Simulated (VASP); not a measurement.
# BaAu2 (P6/mmm) in VASP: notebook

The runs below take BaAu2 through single point, with r2SCAN.

All numbers are computed with VASP 6.6.1; they aren't measurements. Logs are shortened: lines on timing, memory, paths and dates and some standing lists are left out, and cuts for length are marked.

### Step 1. The cell of the first run

The structure is hexagonal, space group P6/mmm (No. 191). Conventional cell: a = 4.937 Å, b = 4.937 Å, c = 4.267 Å, α = 90.00°, β = 90.00°, γ = 120.00°. Within 4.7 Å of Ba (site symmetry 6/mmm) lie 12 Au at 3.56 Å and 2 Ba at 4.27 Å. Au (site symmetry -6m2) has 3 Au at 2.85 Å and 6 Ba at 3.56 Å within 3.8 Å.

### Step 2. Single point, r2SCAN

The input, POSCAR:

```
BaAu2
1.0
    4.9371234504     -0.0000000029      0.0000000000
   -2.4685617227      4.2756743311      0.0000000000
    0.0000000000      0.0000000000      4.2672548500
Ba Au
1 2
Direct
    0.0000000000      0.0000000000      0.0000000000
    0.3333333333      0.6666666667      0.5000000000
    0.6666666667      0.3333333333      0.5000000000
```

The input, INCAR.step1:

```
SYSTEM = BaAu2
  PREC = Accurate
  ENCUT = 520
  ISMEAR = -1
  SIGMA = 0.1
  LREAL = .FALSE.
  LASPH = .TRUE.
  NELM = 100
  NBANDS = 23
  GGA = PE
  ALGO = Normal
  EDIFF = 1E-4
  LWAVE = .TRUE.
  LCHARG = .FALSE.
```

The input, INCAR.step2:

```
SYSTEM = BaAu2
  PREC = Accurate
  ENCUT = 520
  EDIFF = 1E-7
  ISMEAR = -1
  SIGMA = 0.1
  LREAL = .FALSE.
  LASPH = .TRUE.
  NELM = 100
  ALGO = Normal
  ISIF = 2
  LWAVE = .FALSE.
  LCHARG = .FALSE.
  METAGGA = R2SCAN
  LMIXTAU = .TRUE.
  NBANDS = 23
  ISTART = 1
```

The input, KPOINTS:

```
Automatic mesh
0
G
  8 8 8
  0 0 0
```

Potentials or basis: VASP PAW PBE potentials, release 64 (Ba_sv, Au).

Run with:

```console
> cat potpaw_PBE.64/Ba_sv/POTCAR potpaw_PBE.64/Au/POTCAR > POTCAR
> cp INCAR.step1 INCAR
> mpirun -np 1 vasp_std > vasp.out
> cp INCAR.step2 INCAR
> mpirun -np 1 vasp_std > vasp.out
```

OUTCAR:

```text
SYSTEM = BaAu2
   PREC = Accurate
   ENCUT = 520
   EDIFF = 1E-7
   ISMEAR = -1
   LREAL = .FALSE.
   LASPH = .TRUE.
   NELM = 100
   ISIF = 2
   METAGGA = R2SCAN
   ISTART = 1

 ion  position               nearest neighbor table
   1  0.000  0.000  0.000-   2 3.56   3 3.56   2 3.56   3 3.56   2 3.56   2 3.56   3 3.56   3 3.56
                             3 3.56   3 3.56   2 3.56   2 3.56
   2  0.333  0.667  0.500-   3 2.85   3 2.85   3 2.85   1 3.56   1 3.56   1 3.56   1 3.56   1 3.56
                             1 3.56
   3  0.667  0.333  0.500-   2 2.85   2 2.85   2 2.85   1 3.56   1 3.56   1 3.56   1 3.56   1 3.56
                             1 3.56

  LATTYP: Found a hexagonal cell.
 ALAT       =     4.9371234504
 C/A-ratio  =     0.8643200627

  Lattice vectors:

 A1 = (   4.9371234504,  -0.0000000029,   0.0000000000)
 A2 = (  -2.4685617227,   4.2756743311,   0.0000000000)
 A3 = (   0.0000000000,   0.0000000000,   4.2672548500)

Analysis of symmetry for initial positions (statically):
=====================================================================
 Subroutine PRICEL returns:
 Original cell was already a primitive cell.

 Routine SETGRP: Setting up the symmetry group for a
 hexagonal supercell.

 Subroutine GETGRP returns: Found 24 space group operations
 (whereof 24 operations were pure point group operations)
 out of a pool of 24 trial point group operations.

The static configuration has the point symmetry D_6h.

Analysis of symmetry for dynamics (positions and initial velocities):
=====================================================================
 Subroutine PRICEL returns:
 Original cell was already a primitive cell.

 Routine SETGRP: Setting up the symmetry group for a
 hexagonal supercell.

 Subroutine GETGRP returns: Found 24 space group operations
 (whereof 24 operations were pure point group operations)
 out of a pool of 24 trial point group operations.

The dynamic configuration has the point symmetry D_6h.

 Subroutine INISYM returns: Found 24 space group operations
 (whereof 24 operations are pure point group operations),
 and found     1 'primitive' translations

----------------------------------------------------------------------------------------

                                     Primitive cell

  volume of cell :      90.0798

[... 81 lines left out ...]
   PREC   = accura    normal or accurate (medium, high low for compatibility)
   ISTART =      1    job   : 0-new  1-cont  2-samecut
   ICHARG =      0    charge: 1-file 2-atom 10-const
   ISPIN  =      1    spin polarized calculation?
   LNONCOLLINEAR =      F non collinear calculations
   LSORBIT =      F    spin-orbit coupling
   LASPH  =      T    aspherical Exc in radial PAW
   ENCUT  =  520.0 eV  38.22 Ry    6.18 a.u.   9.18  9.18  7.93*2*pi/ulx,y,z
   NELM   =    100;   NELMIN=  2; NELMDL=  0     # of ELM steps
   EDIFF  = 0.1E-06   stopping-criterion for ELM
   LREAL  =      F    real-space projection
   EDIFFG = 0.1E-05   stopping-criterion for IOM
   NSW    =      0    number of steps for IOM
   IBRION =     -1    ionic relax: 0-MD 1-quasi-New 2-CG
   NFREE  =      0    steps in history (QN), initial steepest desc. (CG)
   ISIF   =      2    stress and relaxation
   ISYM   =      2    0-nonsym 1-usesym 2-fastsym
   POTIM  = 0.5000    time-step for ionic-motion
   TEBEG  =    0.0;   TEEND  =   0.0 temperature during run
   PSTRESS=    0.0 pullay stress
   NELECT =      32.0000    total number of electrons
   NUPDOWN=      -1.0000    fix difference up-down
   EMIN   =  10.00;   EMAX   =-10.00  energy-range for DOS
   EFERMI =   0.00;   METHOD = LEGACY
   ISMEAR =    -1;   SIGMA  =   0.10  broadening in eV -4-tet -1-fermi 0-gaus
   EFERMI_NEDOS =   21; number of points for ismear=-14 and -15
   IALGO  =     38    algorithm
   IMIX   =      4    mixing-type and parameters
     AMIX     =   0.40;   BMIX     =  1.00
     AMIX_MAG =   1.60;   BMIX_MAG =  1.00
  volume/ion in A,a.u.               =      30.03       202.63
  Fermi-wavevector in a.u.,A,eV,Ry     =   1.159442  2.191028 18.290396  1.344306
  Thomas-Fermi vector in A             =   2.296035
   LORBIT       =      0    0 simple, 1 ext, 2 COOP (PROOUT), +10 PAW based schemes
   METAGGA = R2SCAN    functional components
   LHFCALC =     F    Hartree Fock is set to
   AEXX    =    0.0000 exact exchange contribution
   IVDW    =     0    specifies the selected vdW correction
   LEPSILON=     F    determine dielectric tensor
   LRPA    =     F    only Hartree local field effects (RPA)
 non-spin polarized calculation
  energy-cutoff  :      520.00
  volume of cell :       90.08
 maximum number of plane-waves:      2446
 NGX is ok and might be reduce to    40
   NGX = 19   NGY = 19   NGZ = 15

 number of electron      32.0000004 magnetization

 Free energy of the ion-electron system (eV)
  ---------------------------------------------------
  ext. energy  EPLUGINS =         0.00000000
  ---------------------------------------------------
  free energy    TOTEN  =      -130.01490786 eV

  energy without entropy =     -129.98690525  energy(sigma->0) =     -130.00090656

 E-fermi :   4.5756     XC(G=0): -10.2431

 val. band max:        4.5425841666   @ k =   0.2500   0.2500   0.0000
 cond. band min:       4.5852432121   @ k =   0.2500   0.1250   0.5000
 fundamental gap:      0.0426590454
 Fermi energy:         4.5756302574

 k-point     1 :       0.0000    0.0000    0.0000
  band No.  band energies     occupation
      1     -24.7613      2.00000
      2      -9.5131      2.00000
      3      -9.5131      2.00000
      4      -9.3976      2.00000
      5      -2.2449      2.00000
      6      -0.4251      2.00000
[... 613 lines left out ...]
     22      10.1525      0.00000
     23      11.1783      0.00000

 [... further k-points ...]
[... 5 lines left out ...]
  --------------------------------------------------------------------------------------
  -------------------------------------------------------------------------------------
  Total       -1.6178453     -1.6178453     -0.8700611      0.0000000     -0.0000000     -0.0000000
  in kB      -28.7753347    -28.7753347    -15.4750894      0.0000000     -0.0000000     -0.0000000
  external PRESSURE =     -24.3419196 kB  Pullay stress =       0.0000000 kB

 VOLUME and BASIS-vectors are now :
 -----------------------------------------------------------------------------
  energy-cutoff  :      520.00
  volume of cell :       90.08
      direct lattice vectors                 reciprocal lattice vectors
     4.937123450 -0.000000003  0.000000000     0.202547093  0.116940618  0.000000000
    -2.468561723  4.275674331  0.000000000     0.000000000  0.233881237  0.000000000
     0.000000000  0.000000000  4.267254850     0.000000000  0.000000000  0.234342695

 POSITION                                       TOTAL-FORCE (eV/Angst)
 -----------------------------------------------------------------------------------
      0.00000      0.00000      0.00000         0.000000      0.000000     -0.000000
      0.00000      2.85045      2.13363         0.000000     -0.000000     -0.000000
      2.46856      1.42522      2.13363        -0.000000      0.000000      0.000000
 -----------------------------------------------------------------------------------
    total drift:                               -0.000000      0.000000      0.000000

  FREE ENERGIE OF THE ION-ELECTRON SYSTEM (eV)
  ---------------------------------------------------
  free  energy   TOTEN  =      -130.0149078596 eV

  energy  without entropy=     -129.9869052507  energy(sigma->0) =     -130.00090656
```

OUTCAR.step1:

```text
SYSTEM = BaAu2
   PREC = Accurate
   ENCUT = 520
   ISMEAR = -1
   LREAL = .FALSE.
   LASPH = .TRUE.
[... 852 lines left out ...]
      0.00000      0.00000      0.00000        -0.000000      0.000000      0.000000
      0.00000      2.85045      2.13363         0.000000     -0.000000      0.000000
      2.46856      1.42522      2.13363        -0.000000      0.000000     -0.000000
 -----------------------------------------------------------------------------------
    total drift:                               -0.000000      0.000000      0.000000

  FREE ENERGIE OF THE ION-ELECTRON SYSTEM (eV)
  ---------------------------------------------------
  free  energy   TOTEN  =       -10.5864831766 eV

  energy  without entropy=      -10.5564811147  energy(sigma->0) =      -10.57148215
```

Wall time 5.6 min (1 thread of Intel Xeon Platinum 8259CL at 2.50GHz (Skylake/Cascade Lake), shared host); peak memory 0.3 GiB.

What came out:

| Quantity | Value |
| --- | --- |
| Free energy | -130.0149 eV |
| Pressure | -2.4 GPa |
| Band gap on the k mesh | zero (bands 16 and 17 overlap by 1.85 eV) |

Levels at points of the mesh, in eV from the Fermi level:
```tsv
k point	band 13	band 14	band 15	band 16	band 17	band 18	band 19	band 20
(0.00, 0.00, 0.00)	-3.90	-3.64	-3.64	1.10	1.10	1.85	2.69	3.70
(0.50, 0.00, 0.00)	-3.39	-3.37	-3.16	-2.21	1.79	1.85	2.47	4.29
(0.00, 0.00, 0.50)	-3.52	-3.52	-3.42	-1.64	3.35	3.35	3.71	3.71
(0.50, 0.00, 0.50)	-3.50	-3.11	-2.42	-1.79	0.16	0.48	1.37	4.82
```

Caveat: the PAW data sets were made with another functional, which shifts forces and pressure a little; spin-orbit coupling is left out, which moves the levels of the heavy elements.

### Step 3. Single point, r2SCAN

This run uses another cell than the first one, of 26.63 Å³/atom.

The input, POSCAR:

```
BaAu2
1.0
    4.7433078896      0.0000000029      0.0000000000
   -2.3716539473      4.1078251289      0.0000000000
    0.0000000000      0.0000000000      4.0997361800
Ba Au
1 2
Direct
    0.0000000000      0.0000000000      0.0000000000
    0.3333333333      0.6666666667      0.5000000000
    0.6666666667      0.3333333333      0.5000000000
```

The input, INCAR.step1:

```
ALGO = Normal
EDIFF = 1E-4
ENCUT = 520
GGA = PE
ISMEAR = -1
LASPH = T
LCHARG = F
LREAL = F
LWAVE = T
NBANDS = 23
NELM = 100
PREC = Accurate
SIGMA = 0.1
```

The input, INCAR.step2:

```
ALGO = Normal
EDIFF = 1E-6
ENCUT = 520
ISIF = 2
ISMEAR = -1
ISTART = 1
LASPH = T
LCHARG = F
LMIXTAU = T
LREAL = F
LWAVE = F
METAGGA = R2SCAN
NBANDS = 23
NELM = 100
PREC = Accurate
SIGMA = 0.1
```

The input, KPOINTS:

```
k-points
0
Gamma
  8 8 8
```

Potentials or basis: VASP PAW PBE potentials, release 64 (Ba_sv, Au).

Run with:

```console
> cat potpaw_PBE.64/Ba_sv/POTCAR potpaw_PBE.64/Au/POTCAR > POTCAR
> cp INCAR.step1 INCAR
> mpirun -np 1 vasp_std > vasp.out
> cp INCAR.step2 INCAR
> mpirun -np 1 vasp_std > vasp.out
```

Run time: 4.7 min. Hardware: 1 thread of Oxide Virtual Turin-like, shared host; peak memory 0.22 GiB.

The run converged. Its results:

| Quantity | Value |
| --- | --- |
| Free energy | -129.9688 eV |
| Pressure | 4.7 GPa |
| Band gap on the k mesh | zero (bands 16 and 17 overlap by 1.84 eV) |

Stress tensor (GPa, compression positive):
```
5.24 0.00 0.00
0.00 5.24 0.00
0.00 0.00 3.53
```

Levels at points of the mesh, in eV from the Fermi level:
```tsv
k point	band 12	band 13	band 14	band 15	band 16	band 17	band 18	band 19	band 20	band 21
(0.00, 0.00, 0.00)	-4.56	-4.21	-3.89	-3.89	1.00	1.00	1.89	3.28	3.98	5.25
(0.50, 0.00, 0.00)	-4.20	-3.65	-3.56	-3.32	-2.12	1.95	2.00	2.58	4.65	4.79
(0.00, 0.00, 0.50)	-3.81	-3.69	-3.69	-3.58	-1.91	3.70	3.70	4.03	4.03	4.49
(0.50, 0.00, 0.50)	-3.88	-3.70	-3.25	-2.45	-1.73	-0.06	0.32	1.53	5.26	5.88
```

Caveat: the cell stands under pressure; the PAW data sets were made with another functional, which shifts forces and pressure a little; spin-orbit coupling is left out, which moves the levels of the heavy elements.

The gap in the log of VASP goes by the Fermi energy; the results here count the filled bands.